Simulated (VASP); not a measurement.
# Cs2RbTlF6 (Fm-3m) in VASP: single point with PBEsol

Aim: the single point of Cs2RbTlF6 with PBEsol.

Program: VASP 6.6.1. These are calculated values, not measurements. Logs are shortened: lines on timing, memory, paths and dates and some standing lists are left out, and cuts for length are marked.

## 1. The cell of the first run

It takes space group Fm-3m (No. 225, cubic). Conventional cell: a = 9.782 Å, b = 9.782 Å, c = 9.782 Å, α = 90.00°, β = 90.00°, γ = 90.00°. Cs (site symmetry -43m) has 12 F at 3.47 Å and 4 Rb at 4.24 Å and 4 Tl at 4.24 Å within 4.6 Å. Rb (site symmetry m-3m) has 6 F at 2.69 Å within 3.5 Å. Tl (site symmetry m-3m) has 6 F at 2.20 Å within 2.9 Å. F (site symmetry 4mm) has 1 Tl at 2.20 Å and 1 Rb at 2.69 Å within 2.9 Å.

## 2. Single point, PBEsol

INCAR reads:

```
PREC = Accurate
ENCUT = 520
EDIFF = 1E-6
ISMEAR = 0
SIGMA = 0.01
LREAL = False
LASPH = True
NELM = 80
ALGO = Normal
ISIF = 2
LWAVE = False
LCHARG = False
GGA = PS
NBANDS = 52
```

KPOINTS reads:

```
Automatic mesh
0
Gamma
  4 4 4
```

POSCAR reads:

```
Cs2RbTlF6
1.0
    0.0000000000      4.8910200000      4.8910200000
    4.8910200000      0.0000000000      4.8910200000
    4.8910200000      4.8910200000      0.0000000000
Cs Rb Tl F
2 1 1 6
Direct
    0.2500000000      0.2500000000      0.2500000000
    0.7500000000      0.7500000000      0.7500000000
    0.5000000000      0.5000000000      0.5000000000
    0.0000000000      0.0000000000      0.0000000000
    0.2253700000      0.7746300000      0.7746300000
    0.2253700000      0.7746300000      0.2253700000
    0.7746300000      0.2253700000      0.7746300000
    0.7746300000      0.7746300000      0.2253700000
    0.2253700000      0.2253700000      0.7746300000
    0.7746300000      0.2253700000      0.2253700000
```

Potentials or basis: VASP PAW PBE potentials, release 64 (Cs_sv, Rb_sv, Tl_d, F).

Command:

```sh
> cat potpaw_PBE.64/Cs_sv/POTCAR potpaw_PBE.64/Rb_sv/POTCAR potpaw_PBE.64/Tl_d/POTCAR potpaw_PBE.64/F/POTCAR > POTCAR
> mpirun -np 1 vasp_std > vasp.out
```

OUTCAR:

```text
PREC = Accurate
   ENCUT = 520
   EDIFF = 1E-6
   ISMEAR = 0
   LREAL = False
   LASPH = True
   NELM = 80
   ISIF = 2
   GGA = PS

 ion  position               nearest neighbor table
   1  0.250  0.250  0.250-   3 4.24   3 4.24   3 4.24   3 4.24
   2  0.750  0.750  0.750-   3 4.24   3 4.24   3 4.24   3 4.24
   3  0.500  0.500  0.500-   5 2.69   6 2.69   7 2.69   8 2.69   9 2.69  10 2.69   1 4.24   1 4.24
                             1 4.24   2 4.24   1 4.24   2 4.24   2 4.24   2 4.24   4 4.89   4 4.89
   4  0.000  0.000  0.000-   5 2.20   6 2.20   7 2.20   8 2.20   9 2.20  10 2.20   3 4.89   3 4.89
                             3 4.89   3 4.89   3 4.89   3 4.89
   5  0.225  0.775  0.775-   4 2.20   3 2.69
   6  0.225  0.775  0.225-   4 2.20   3 2.69
   7  0.775  0.225  0.775-   4 2.20   3 2.69
   8  0.775  0.775  0.225-   4 2.20   3 2.69
   9  0.225  0.225  0.775-   4 2.20   3 2.69
  10  0.775  0.225  0.225-   4 2.20   3 2.69

  LATTYP: Found a face centered cubic cell.
 ALAT       =     9.7820400000

  Lattice vectors:

 A1 = (   0.0000000000,   4.8910200000,   4.8910200000)
 A2 = (   4.8910200000,   0.0000000000,   4.8910200000)
 A3 = (   4.8910200000,   4.8910200000,   0.0000000000)

Analysis of symmetry for initial positions (statically):
=====================================================================
 Subroutine PRICEL returns:
 Original cell was already a primitive cell.

 Routine SETGRP: Setting up the symmetry group for a
 face centered cubic supercell.

 Subroutine GETGRP returns: Found 48 space group operations
 (whereof 48 operations were pure point group operations)
 out of a pool of 48 trial point group operations.

The static configuration has the point symmetry O_h .

Analysis of symmetry for dynamics (positions and initial velocities):
=====================================================================
 Subroutine PRICEL returns:
 Original cell was already a primitive cell.

 Routine SETGRP: Setting up the symmetry group for a
 face centered cubic supercell.

 Subroutine GETGRP returns: Found 48 space group operations
 (whereof 48 operations were pure point group operations)
 out of a pool of 48 trial point group operations.

The dynamic configuration has the point symmetry O_h .

 Subroutine INISYM returns: Found 48 space group operations
 (whereof 48 operations are pure point group operations),
 and found     1 'primitive' translations

----------------------------------------------------------------------------------------

                                     Primitive cell

  volume of cell :     234.0067

  direct lattice vectors                    reciprocal lattice vectors
     0.000000000  4.891020000  4.891020000    -0.102228165  0.102228165  0.102228165
     4.891020000  0.000000000  4.891020000     0.102228165 -0.102228165  0.102228165
     4.891020000  4.891020000  0.000000000     0.102228165  0.102228165 -0.102228165

  length of vectors
     6.916946818  6.916946818  6.916946818     0.177064376  0.177064376  0.177064376

  position of ions in fractional coordinates (direct lattice)
     0.250000000  0.250000000  0.250000000
     0.750000000  0.750000000  0.750000000
     0.500000000  0.500000000  0.500000000
     0.000000000  0.000000000  0.000000000
     0.225370000  0.774630000  0.774630000
     0.225370000  0.774630000  0.225370000
     0.774630000  0.225370000  0.774630000
     0.774630000  0.774630000  0.225370000
     0.225370000  0.225370000  0.774630000
     0.774630000  0.225370000  0.225370000

  ion indices of the primitive-cell ions
   primitive index   ion index
                 1           1
                 2           2
                 3           3
                 4           4
                 5           5
                 6           6
                 7           7
                 8           8
                 9           9
                10          10

----------------------------------------------------------------------------------------

 KPOINTS: Automatic mesh

Automatic generation of k-mesh.
 Grid dimensions read from file:
 generate k-points for:    4    4    4

 Generating k-lattice:

  Cartesian coordinates                     Fractional coordinates (reciprocal lattice)
    -0.025557041  0.025557041  0.025557041     0.250000000  0.000000000  0.000000000
     0.025557041 -0.025557041  0.025557041     0.000000000  0.250000000  0.000000000
     0.025557041  0.025557041 -0.025557041     0.000000000  0.000000000  0.250000000

  Length of vectors
     0.044266094  0.044266094  0.044266094

  Shift w.r.t. Gamma in fractional coordinates (k-lattice)
     0.000000000  0.000000000  0.000000000

 Subroutine IBZKPT returns following result:
 ===========================================

 Found      8 irreducible k-points:

 Following reciprocal coordinates:
            Coordinates               Weight
  0.000000  0.000000  0.000000      1.000000
  0.250000  0.000000  0.000000      8.000000
  0.500000  0.000000  0.000000      4.000000
  0.250000  0.250000  0.000000      6.000000
  0.500000  0.250000  0.000000     24.000000
 -0.250000  0.250000  0.000000     12.000000
  0.500000  0.500000  0.000000      3.000000
 -0.250000  0.500000  0.250000      6.000000
   k-points           NKPTS =      8   k-points in BZ     NKDIM =      8   number of bands    NBANDS=     52
   number of dos      NEDOS =    301   number of ions     NIONS =     10
   total plane-waves  NPLWV = 157464
   dimension x,y,z NGX =    54 NGY =   54 NGZ =   54
   dimension x,y,z NGXF=   108 NGYF=  108 NGZF=  108
   ions per type =               2   1   1   6
   NGX,Y,Z   is equivalent  to a cutoff of  12.98, 12.98, 12.98 a.u.
   NGXF,Y,Z  is equivalent  to a cutoff of  25.96, 25.96, 25.96 a.u.
 SYSTEM =  unknown system
   PREC   = accura    normal or accurate (medium, high low for compatibility)
   ISTART =      0    job   : 0-new  1-cont  2-samecut
   ICHARG =      2    charge: 1-file 2-atom 10-const
   ISPIN  =      1    spin polarized calculation?
   LNONCOLLINEAR =      F non collinear calculations
   LSORBIT =      F    spin-orbit coupling
   LASPH  =      T    aspherical Exc in radial PAW
   ENCUT  =  520.0 eV  38.22 Ry    6.18 a.u.  12.86 12.86 12.86*2*pi/ulx,y,z
   NELM   =     80;   NELMIN=  2; NELMDL= -5     # of ELM steps
   EDIFF  = 0.1E-05   stopping-criterion for ELM
   LREAL  =      F    real-space projection
   EDIFFG = 0.1E-04   stopping-criterion for IOM
   NSW    =      0    number of steps for IOM
   IBRION =     -1    ionic relax: 0-MD 1-quasi-New 2-CG
   NFREE  =      0    steps in history (QN), initial steepest desc. (CG)
   ISIF   =      2    stress and relaxation
   ISYM   =      2    0-nonsym 1-usesym 2-fastsym
   POTIM  = 0.5000    time-step for ionic-motion
   TEBEG  =    0.0;   TEEND  =   0.0 temperature during run
   PSTRESS=    0.0 pullay stress
   NELECT =      82.0000    total number of electrons
   NUPDOWN=      -1.0000    fix difference up-down
   EMIN   =  10.00;   EMAX   =-10.00  energy-range for DOS
   EFERMI =   0.00;   METHOD = LEGACY
   ISMEAR =     0;   SIGMA  =   0.01  broadening in eV -4-tet -1-fermi 0-gaus
   EFERMI_NEDOS =   21; number of points for ismear=-14 and -15
   IALGO  =     38    algorithm
   IMIX   =      4    mixing-type and parameters
     AMIX     =   0.40;   BMIX     =  1.00
     AMIX_MAG =   1.60;   BMIX_MAG =  1.00
  volume/ion in A,a.u.               =      23.40       157.92
  Fermi-wavevector in a.u.,A,eV,Ry     =   1.154171  2.181066 18.124454  1.332110
  Thomas-Fermi vector in A             =   2.290809
   LORBIT       =      0    0 simple, 1 ext, 2 COOP (PROOUT), +10 PAW based schemes
   GGA     = PS    functional components
   LHFCALC =     F    Hartree Fock is set to
   AEXX    =    0.0000 exact exchange contribution
   IVDW    =     0    specifies the selected vdW correction
   LEPSILON=     F    determine dielectric tensor
   LRPA    =     F    only Hartree local field effects (RPA)
 non-spin polarized calculation
 Gauss-broadening in eV      SIGMA  =   0.01
  energy-cutoff  :      520.00
  volume of cell :      234.01
 maximum number of plane-waves:      6346
 NGX is ok and might be reduce to    54
   NGX = 25   NGY = 25   NGZ = 25

 number of electron      82.0000018 magnetization

 Free energy of the ion-electron system (eV)
  ---------------------------------------------------
  ext. energy  EPLUGINS =         0.00000000
  ---------------------------------------------------
  free energy    TOTEN  =       -41.62947331 eV

  energy without entropy =      -41.62947331  energy(sigma->0) =      -41.62947331

 E-fermi :  -1.9263     XC(G=0):  -8.3817

 val. band max:       -2.0601664443   @ k =  -0.2500   0.2500   0.0000
 cond. band min:       1.5575000893   @ k =   0.0000   0.0000   0.0000
 fundamental gap:      3.6176665336
 Fermi energy:        -1.9262972381

 k-point     1 :       0.0000    0.0000    0.0000
  band No.  band energies     occupation
      1     -24.5629      2.00000
      2     -21.6224      2.00000
      3     -21.4409      2.00000
      4     -21.4409      2.00000
      5     -21.4208      2.00000
      6     -21.4208      2.00000
[... 44 lines left out ...]
     51       7.1866      0.00000
     52       8.8778      0.00000

 k-point     2 :       0.2500    0.0000    0.0000
  band No.  band energies     occupation
      1     -24.5621      2.00000
      2     -21.6332      2.00000
      3     -21.4485      2.00000
      4     -21.4485      2.00000
      5     -21.4136      2.00000
      6     -21.4136      2.00000
[... 44 lines left out ...]
     51       7.2322      0.00000
     52       7.7125      0.00000

 k-point     3 :       0.5000    0.0000    0.0000
  band No.  band energies     occupation
      1     -24.5613      2.00000
      2     -21.6425      2.00000
      3     -21.4535      2.00000
      4     -21.4535      2.00000
      5     -21.4089      2.00000
      6     -21.4089      2.00000
[... 44 lines left out ...]
     51       6.9262      0.00000
     52       7.3849      0.00000

 k-point     4 :       0.2500    0.2500    0.0000
  band No.  band energies     occupation
      1     -24.5619      2.00000
      2     -21.6296      2.00000
      3     -21.4443      2.00000
      4     -21.4408      2.00000
      5     -21.4216      2.00000
      6     -21.4216      2.00000
[... 44 lines left out ...]
     51       7.3863      0.00000
     52       7.7385      0.00000

 k-point     5 :       0.5000    0.2500    0.0000
  band No.  band energies     occupation
      1     -24.5613      2.00000
      2     -21.6318      2.00000
      3     -21.4483      2.00000
      4     -21.4454      2.00000
      5     -21.4187      2.00000
      6     -21.4142      2.00000
[... 44 lines left out ...]
     51       7.4296      0.00000
     52       7.4589      0.00000

 k-point     6 :      -0.2500    0.2500    0.0000
  band No.  band energies     occupation
      1     -24.5614      2.00000
      2     -21.6356      2.00000
      3     -21.4536      2.00000
      4     -21.4409      2.00000
      5     -21.4251      2.00000
      6     -21.4086      2.00000
[... 44 lines left out ...]
     51       7.1356      0.00000
     52       7.3765      0.00000

 k-point     7 :       0.5000    0.5000    0.0000
  band No.  band energies     occupation
      1     -24.5613      2.00000
      2     -21.6204      2.00000
      3     -21.4407      2.00000
      4     -21.4346      2.00000
      5     -21.4225      2.00000
      6     -21.4225      2.00000
[... 44 lines left out ...]
     51       7.7941      0.00000
     52       7.7944      0.00000

 k-point     8 :      -0.2500    0.5000    0.2500
  band No.  band energies     occupation
      1     -24.5612      2.00000
      2     -21.6273      2.00000
      3     -21.4485      2.00000
      4     -21.4283      2.00000
      5     -21.4283      2.00000
      6     -21.4278      2.00000
[... 44 lines left out ...]
     51       7.3086      0.00000
     52       7.3086      0.00000

------------------------ aborting loop because EDIFF is reached ----------------------------------------

  FORCE on cell =-STRESS in cart. coord.  units (eV):
  Direction    XX          YY          ZZ          XY          YZ          ZX
  --------------------------------------------------------------------------------------
  -------------------------------------------------------------------------------------
  Total       -3.0623927     -3.0623927     -3.0623927     -0.0000000     -0.0000000      0.0000000
  in kB      -20.9673312    -20.9673312    -20.9673312     -0.0000000     -0.0000000      0.0000000
  external PRESSURE =     -20.9673312 kB  Pullay stress =       0.0000000 kB

 VOLUME and BASIS-vectors are now :
 -----------------------------------------------------------------------------
  energy-cutoff  :      520.00
  volume of cell :      234.01
      direct lattice vectors                 reciprocal lattice vectors
     0.000000000  4.891020000  4.891020000    -0.102228165  0.102228165  0.102228165
     4.891020000  0.000000000  4.891020000     0.102228165 -0.102228165  0.102228165
     4.891020000  4.891020000  0.000000000     0.102228165  0.102228165 -0.102228165

 POSITION                                       TOTAL-FORCE (eV/Angst)
 -----------------------------------------------------------------------------------
      2.44551      2.44551      2.44551        -0.000000     -0.000000     -0.000000
      7.33653      7.33653      7.33653        -0.000000     -0.000000     -0.000000
      4.89102      4.89102      4.89102        -0.000000     -0.000000     -0.000000
      0.00000      0.00000      0.00000        -0.000000     -0.000000     -0.000000
      7.57746      4.89102      4.89102         0.206236     -0.000000     -0.000000
      4.89102      2.20458      4.89102        -0.000000     -0.206236     -0.000000
      4.89102      7.57746      4.89102        -0.000000      0.206236     -0.000000
      4.89102      4.89102      7.57746        -0.000000     -0.000000      0.206236
      4.89102      4.89102      2.20458        -0.000000     -0.000000     -0.206236
      2.20458      4.89102      4.89102        -0.206236     -0.000000     -0.000000
 -----------------------------------------------------------------------------------
    total drift:                                0.000000      0.000000      0.000000

  FREE ENERGIE OF THE ION-ELECTRON SYSTEM (eV)
  ---------------------------------------------------
  free  energy   TOTEN  =       -41.6294733149 eV

  energy  without entropy=      -41.6294733149  energy(sigma->0) =      -41.62947331
```

Wall time 73 s (1 thread of Intel Xeon 6975P-C (Granite Rapids), shared host); peak memory 0.45 GiB.

What came out:

| Item | Value |
| --- | --- |
| Free energy | -41.6295 eV |
| Pressure | -2.1 GPa |
| Largest force | 0.206 eV/Å |
| Band gap on the k mesh | 3.62 eV, indirect (least direct gap 3.92 eV) |

Forces on the atoms (eV/Å):
```
Cs   0.000  0.000  0.000
Cs   0.000  0.000  0.000
Rb   0.000  0.000  0.000
Tl   0.000  0.000  0.000
F    0.206  0.000  0.000
F    0.000 -0.206  0.000
F    0.000  0.206  0.000
F    0.000  0.000  0.206
F    0.000  0.000 -0.206
F   -0.206  0.000  0.000
```

Levels at points of the mesh, in eV from the valence-band top:
```
           k point  band 39  band 40  band 41  band 42  band 43  band 44
(0.00, 0.00, 0.00)    -0.40    -0.30    -0.30     3.62     7.27     7.55
(0.50, 0.00, 0.00)    -0.46     0.00     0.00     4.24     7.27     8.26
(0.50, 0.50, 0.00)    -0.41    -0.37    -0.30     4.08     7.28     8.10
```

Caveat: the PAW data sets were made with another functional, which shifts forces and pressure a little; spin-orbit coupling is left out, which moves the levels of the heavy elements. A k mesh can miss the band edges.
